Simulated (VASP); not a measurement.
**Zr7P16 (a cell with a defect): single point with PBE**

Zr7P16 (a cell with a defect):

```xyz
23
Lattice="6.5338 0.0000 0.0000 0.0000 7.0650 0.0000 0.0000 0.0000 8.7958" Properties=species:S:1:pos:R:3 pbc="T T T"
Zr    1.7841    0.8683    1.3739
Zr    1.4273    2.6779    5.8453
Zr    4.6552    2.6762    7.3288
Zr    1.8658    4.3237    1.3903
Zr    1.3785    6.2182    5.8572
Zr    5.3915    6.2069    3.0444
Zr    4.7139    6.2088    7.3807
P     5.8307    0.9106    5.5825
P     3.9126    2.5306    1.1736
P     2.5702    0.9283    7.5284
P     0.8739    2.5663    3.1892
P     5.6014    0.9444    0.5494
P     4.0434    2.6173    4.7100
P     2.5639    1.0004    4.0276
P     0.6080    2.6262    8.4798
P     5.8281    4.4868    5.5483
P     3.7722    6.1907    1.0476
P     2.5520    4.4616    7.5345
P     1.2598    6.1273    3.1771
P     5.7386    4.4358    0.4939
P     3.8225    6.1442    4.9384
P     2.6199    4.3430    4.0466
P     0.6560    6.1004    8.4656
```

```
Program                : VASP 6.6.1
Task                   : single point
Functional             : PBE
Potentials or basis    : VASP PAW PBE potentials, release 64 (Zr_sv, P)
Cutoff                 : 520 eV
k mesh                 : 2 × 2 × 2
Occupations            : fermi-dirac, width 0.1 eV
Spin                   : no spin polarisation
Dipole correction      : no
Further INCAR settings : LREAL = Auto; ALGO = Fast; EDIFF = 1e-07; NBANDS = 99
```

```
Pressure               : 0.1 GPa
Largest force          : 0.032 eV/Å
Band gap on the k mesh : none (metal or under the smearing width)
```

Forces on the atoms (eV/Å):
```
Zr   0.003  0.000 -0.003
Zr   0.005 -0.005 -0.001
Zr  -0.003 -0.017  0.000
Zr   0.000  0.000 -0.002
Zr   0.010  0.007 -0.003
Zr  -0.007  0.002  0.013
Zr  -0.002  0.014 -0.001
P    0.004 -0.006 -0.010
P    0.020 -0.020  0.002
P   -0.003  0.003  0.003
P    0.008 -0.007  0.003
P   -0.007  0.027 -0.003
P   -0.027  0.003 -0.009
P    0.002  0.010  0.003
P   -0.012 -0.001  0.010
P   -0.004  0.002 -0.007
P    0.010  0.003  0.010
P   -0.005  0.008  0.004
P    0.015 -0.006  0.003
P    0.022  0.004 -0.021
P   -0.031 -0.008 -0.006
P    0.013  0.008  0.007
P   -0.010 -0.021  0.006
```

Stress tensor (GPa, compression positive):
```
 1.51  0.48 -0.02
 0.48 -2.82  0.11
-0.02  0.11  1.51
```

Levels at points of the mesh, in eV from the Fermi level:
```tsv
k point	band 79	band 80	band 81	band 82	band 83	band 84	band 85	band 86
(0.00, 0.00, 0.00)	-0.91	-0.70	-0.59	-0.42	-0.35	0.29	0.86	0.94
(0.50, 0.00, 0.00)	-0.56	-0.47	-0.24	0.14	0.25	0.35	0.64	0.74
(0.00, 0.50, 0.00)	-0.27	-0.08	0.02	0.10	0.32	0.54	0.73	0.95
(0.50, 0.50, 0.00)	-0.80	-0.80	-0.68	-0.30	-0.06	-0.01	0.96	1.14
(0.00, 0.00, 0.50)	-0.83	-0.67	-0.47	-0.08	-0.01	0.10	0.44	0.96
(0.50, 0.00, 0.50)	-0.64	-0.57	-0.46	0.05	0.18	0.44	0.54	0.78
(0.00, 0.50, 0.50)	-0.66	-0.59	-0.05	0.07	0.56	0.78	0.82	0.90
(0.50, 0.50, 0.50)	-0.94	-0.81	-0.49	-0.38	-0.11	-0.04	1.00	1.21
```

Wall time 10 min on 1 thread of AMD EPYC 9R45 96-Core Processor (Zen 5) (shared host), peak memory 0.52 GiB.

Caveat: the k mesh is coarse (spacing up to 0.48 Å⁻¹), so the values aren't converged.
